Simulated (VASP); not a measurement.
# Sr2Fe2S2OF2: how cutoff and mesh change the moments, part 2 of 2

How far do the magnetic moments of Sr2Fe2S2OF2 depend on cutoff and mesh? The starting structure is a measured crystal structure from the Crystallography Open Database. The reference starts from antiferromagnetic moments, in one pattern that fits into this cell.

VASP 6.6.1.

Results so far: reference 3.22 μB on Fe; a 4×4×4 mesh 3.22 μB on Fe.

### 4. Run with a 10×10×10 mesh

Level of this step: PBEsol, spin-polarised from an antiferromagnetic start; plane waves and PAW (Sr_sv, Fe, S, F, O) (VASP).

Against step 2 the input has a 10×10×10 mesh.

INCAR reads:

```
SYSTEM = Sr2Fe2S2OF2
PREC = Accurate
ENCUT = 480
EDIFF = 1E-07
NELM = 200
ISMEAR = 0
SIGMA = 0.05
LREAL = .FALSE.
ALGO = Normal
GGA = PS
NBANDS = 47
ISPIN = 2
MAGMOM = 0 0 3.6 -3.6 0 0 0 0 0
LASPH = .TRUE.
LMAXMIX = 4
LORBIT = 11
LWAVE = .FALSE.
LCHARG = .FALSE.
KPAR = 8
```

POSCAR reads:

```
Sr2Fe2S2OF2
1.0
    0.0000000000     -4.0400000000      0.0000000000
   -4.0400000000      0.0000000000      0.0000000000
    2.0200000000     -2.0200000000     -8.9990000000
Sr Fe S F O
2 2 2 2 1
Direct
    0.3290000000      0.6710000000      0.3420000000
    0.6710000000      0.3290000000      0.6580000000
    0.5000000000      0.0000000000      0.0000000000
    0.0000000000      0.5000000000      0.0000000000
    0.9061900000      0.0938100000      0.1876200000
    0.0938100000      0.9061900000      0.8123800000
    0.7500000000      0.7500000000      0.5000000000
    0.2500000000      0.2500000000      0.5000000000
    0.5000000000      0.5000000000      0.0000000000
```

KPOINTS reads:

```
Automatic mesh
0
Gamma
10 10 10
0 0 0
```

Potentials, in the order of the species: Sr_sv, Fe, S, F and O (PBE family, release 64).

Launch:

```sh
> mpirun -np 8 vasp_std
```

The program printed:

```text
[... set-up lines as in an earlier step ...]
 entering main loop
       N       E                     dE             d eps       ncg     rms          rms(c)
DAV:   1     0.688129491894E+03    0.68813E+03   -0.29201E+04 19176   0.137E+03
DAV:   2     0.294093880845E+02   -0.65872E+03   -0.61869E+03 20086   0.377E+02
DAV:   3    -0.579656028754E+02   -0.87375E+02   -0.85154E+02 23861   0.151E+02
DAV:   4    -0.646798819944E+02   -0.67143E+01   -0.66495E+01 30520   0.382E+01
[...]
DAV:  19    -0.576919066094E+02    0.29572E-06   -0.20939E-06 30704   0.131E-02    0.440E-03
DAV:  20    -0.576919064936E+02    0.11576E-06   -0.93210E-07 27729   0.827E-03    0.180E-03
DAV:  21    -0.576919064993E+02   -0.57380E-08   -0.18605E-07 19143   0.238E-03
   1 F= -.57691906E+02 E0= -.57686811E+02  d E =-.101918E-01  mag=    -0.0000
```

Run time: 5.8 min. Hardware: 8 MPI ranks of Intel Xeon Platinum 8488C (Sapphire Rapids), shared host; peak memory 7.9 GiB.

OUTCAR, selected parts (step 4):

```text
  Total       -5.3668310     -5.3668310     -3.6136866      0.0000000      0.0000000      0.0000000
  in kB      -58.5425346    -58.5425346    -39.4188618      0.0000000      0.0000000      0.0000000
  external PRESSURE =     -52.1679770 kB  Pullay stress =       0.0000000 kB

 POSITION                                       TOTAL-FORCE (eV/Angst)
 -----------------------------------------------------------------------------------
     -2.02000     -2.02000     -3.07766         0.000000     -0.000000      0.116799
      0.00000     -4.04000     -5.92134        -0.000000      0.000000     -0.116799
      0.00000     -2.02000      0.00000        -0.000000      0.000000      0.000000
     -2.02000      0.00000      0.00000        -0.000000      0.000000      0.000000
      0.00000     -4.04000     -1.68839        -0.000000      0.000000      0.483498
     -2.02000     -2.02000     -7.31061         0.000000     -0.000000     -0.483498
     -2.02000     -4.04000     -4.49950        -0.000000     -0.000000      0.000000
      0.00000     -2.02000     -4.49950         0.000000      0.000000      0.000000
     -2.02000     -2.02000      0.00000        -0.000000      0.000000      0.000000
 -----------------------------------------------------------------------------------
    total drift:                               -0.000000     -0.000000     -0.000000

  FREE ENERGIE OF THE ION-ELECTRON SYSTEM (eV)
  ---------------------------------------------------
  free  energy   TOTEN  =       -57.6919064993 eV

  energy  without entropy=      -57.6817147321  energy(sigma->0) =      -57.68681062

[... 2 parts as in an earlier step ...]

[... 2 further parts left out ...]
[key lines of the parts left out:]
E-fermi :   4.2914
```

A 10×10×10 mesh: the moments inside the Fe spheres have a mean size of 3.22 μB, and the cell carries 0.00 μB, with no gap.

### 5. Run with a cutoff of 640 eV

Against step 2 the input has ENCUT = 640.

Changes to INCAR since step 4:

```diff
@@ -2,3 +2,3 @@
 PREC = Accurate
-ENCUT = 480
+ENCUT = 640
 EDIFF = 1E-07
```

POSCAR is that of step 4.

KPOINTS reads:

```
Automatic mesh
0
Gamma
8 8 8
0 0 0
```

Launch:

```sh
> mpirun -np 8 vasp_std
```

The program printed:

```text
[... set-up lines as in an earlier step ...]
 entering main loop
       N       E                     dE             d eps       ncg     rms          rms(c)
DAV:   1     0.796741853002E+03    0.79674E+03   -0.34373E+04 11092   0.171E+03
DAV:   2     0.478657698162E+02   -0.74888E+03   -0.70006E+03 11582   0.427E+02
DAV:   3    -0.568047969683E+02   -0.10467E+03   -0.10184E+03 13844   0.173E+02
DAV:   4    -0.646173830793E+02   -0.78126E+01   -0.77305E+01 17336   0.425E+01
[...]
DAV:  19    -0.576985201143E+02    0.36109E-06   -0.44345E-06 16504   0.185E-02    0.729E-03
DAV:  20    -0.576985199847E+02    0.12952E-06   -0.14181E-06 16600   0.100E-02    0.277E-03
DAV:  21    -0.576985200174E+02   -0.32648E-07   -0.38450E-07 13019   0.295E-03
   1 F= -.57698520E+02 E0= -.57693062E+02  d E =-.109170E-01  mag=    -0.0000
```

Elapsed: 4.9 min, on 8 MPI ranks; peak memory 8.1 GiB; 39 min of CPU time.

OUTCAR, selected parts (step 5):

```text
  Total       -5.1812717     -5.1812717     -3.4267608      0.0000000      0.0000000      0.0000000
  in kB      -56.5184146    -56.5184146    -37.3798355      0.0000000      0.0000000      0.0000000
  external PRESSURE =     -50.1388883 kB  Pullay stress =       0.0000000 kB

 POSITION                                       TOTAL-FORCE (eV/Angst)
 -----------------------------------------------------------------------------------
     -2.02000     -2.02000     -3.07766         0.000000     -0.000000      0.112614
      0.00000     -4.04000     -5.92134        -0.000000      0.000000     -0.112614
      0.00000     -2.02000      0.00000        -0.000000      0.000000     -0.000000
     -2.02000      0.00000      0.00000        -0.000000      0.000000     -0.000000
      0.00000     -4.04000     -1.68839        -0.000000      0.000000      0.484051
     -2.02000     -2.02000     -7.31061        -0.000000      0.000000     -0.484051
     -2.02000     -4.04000     -4.49950         0.000000     -0.000000     -0.000000
      0.00000     -2.02000     -4.49950        -0.000000     -0.000000     -0.000000
     -2.02000     -2.02000      0.00000        -0.000000      0.000000     -0.000000
 -----------------------------------------------------------------------------------
    total drift:                                0.000000      0.000000      0.000000

  FREE ENERGIE OF THE ION-ELECTRON SYSTEM (eV)
  ---------------------------------------------------
  free  energy   TOTEN  =       -57.6985200174 eV

  energy  without entropy=      -57.6876030410  energy(sigma->0) =      -57.69306153

 magnetization (x)
# of ion       s       p       d       tot
------------------------------------------
    1        0.000   0.000   0.000   0.000
    2        0.000   0.000   0.000   0.000
    3        0.022   0.021   3.175   3.218
    4       -0.022  -0.021  -3.175  -3.218
    5        0.000   0.000   0.000   0.000
    6        0.000   0.000   0.000   0.000
    7        0.000   0.000   0.000   0.000
    8        0.000   0.000   0.000   0.000
    9        0.000   0.000   0.000   0.000
--------------------------------------------------
tot          0.000   0.000  -0.000  -0.000

[... 1 part as in an earlier step ...]

[... 2 further parts left out ...]
[key lines of the parts left out:]
E-fermi :   4.2956
```

A cutoff of 640 eV: the moments inside the Fe spheres have a mean size of 3.22 μB, and the cell carries 0.00 μB, with no gap.

### 6. Comparison

| run | mean size of the moment on Fe (μB) | cell (μB) | gap on the mesh (eV) | core minutes |
| --- | --- | --- | --- | --- |
| reference | 3.22 | 0.0 | none | 28.3 |
| a 4×4×4 mesh | 3.22 | 0.0 | none | 11.3 |
| a 10×10×10 mesh | 3.22 | 0.0 | none | 46.5 |
| a cutoff of 640 eV | 3.22 | 0.0 | none | 39.2 |

Core minutes are wall time times ranks of the run shown, on a shared host.

### 7. Outcome

| Property | Result |
| --- | --- |
| mean size of the moment on Fe, reference | 3.22 μB |
| mean size of the moment on Fe, a 4×4×4 mesh | 3.22 μB |
| mean size of the moment on Fe, a 10×10×10 mesh | 3.22 μB |
| mean size of the moment on Fe, a cutoff of 640 eV | 3.22 μB |

The Fe moment is 3.22 μB in the reference and no setting moves it by more than 0.005 μB. On finer settings it changes by +0.000 μB with a 10×10×10 mesh and +0.000 μB with a cutoff of 640 eV. The functional and the magnetic order aren't tested here. Another run with the same input but another start ends lower by 17 meV an atom, with moments of up to 3.4 μB and 7.9 μB a cell; so the state that PBEsol gives here isn't the lowest. Further runs on this material are not shown.

[Lines on the potential files, build, host, timing and source positions are cut from VASP's logs without a mark.]

[Logs are printed without paths, hosts, clocks, repeated set-up lines and the standing remarks that a program may print on its own settings, such as how far it seeks lower states.]

[Hosts, paths, dates, database ids (printed as entryN), source tags and the programs' standing remarks are cut or masked in the printed files.]
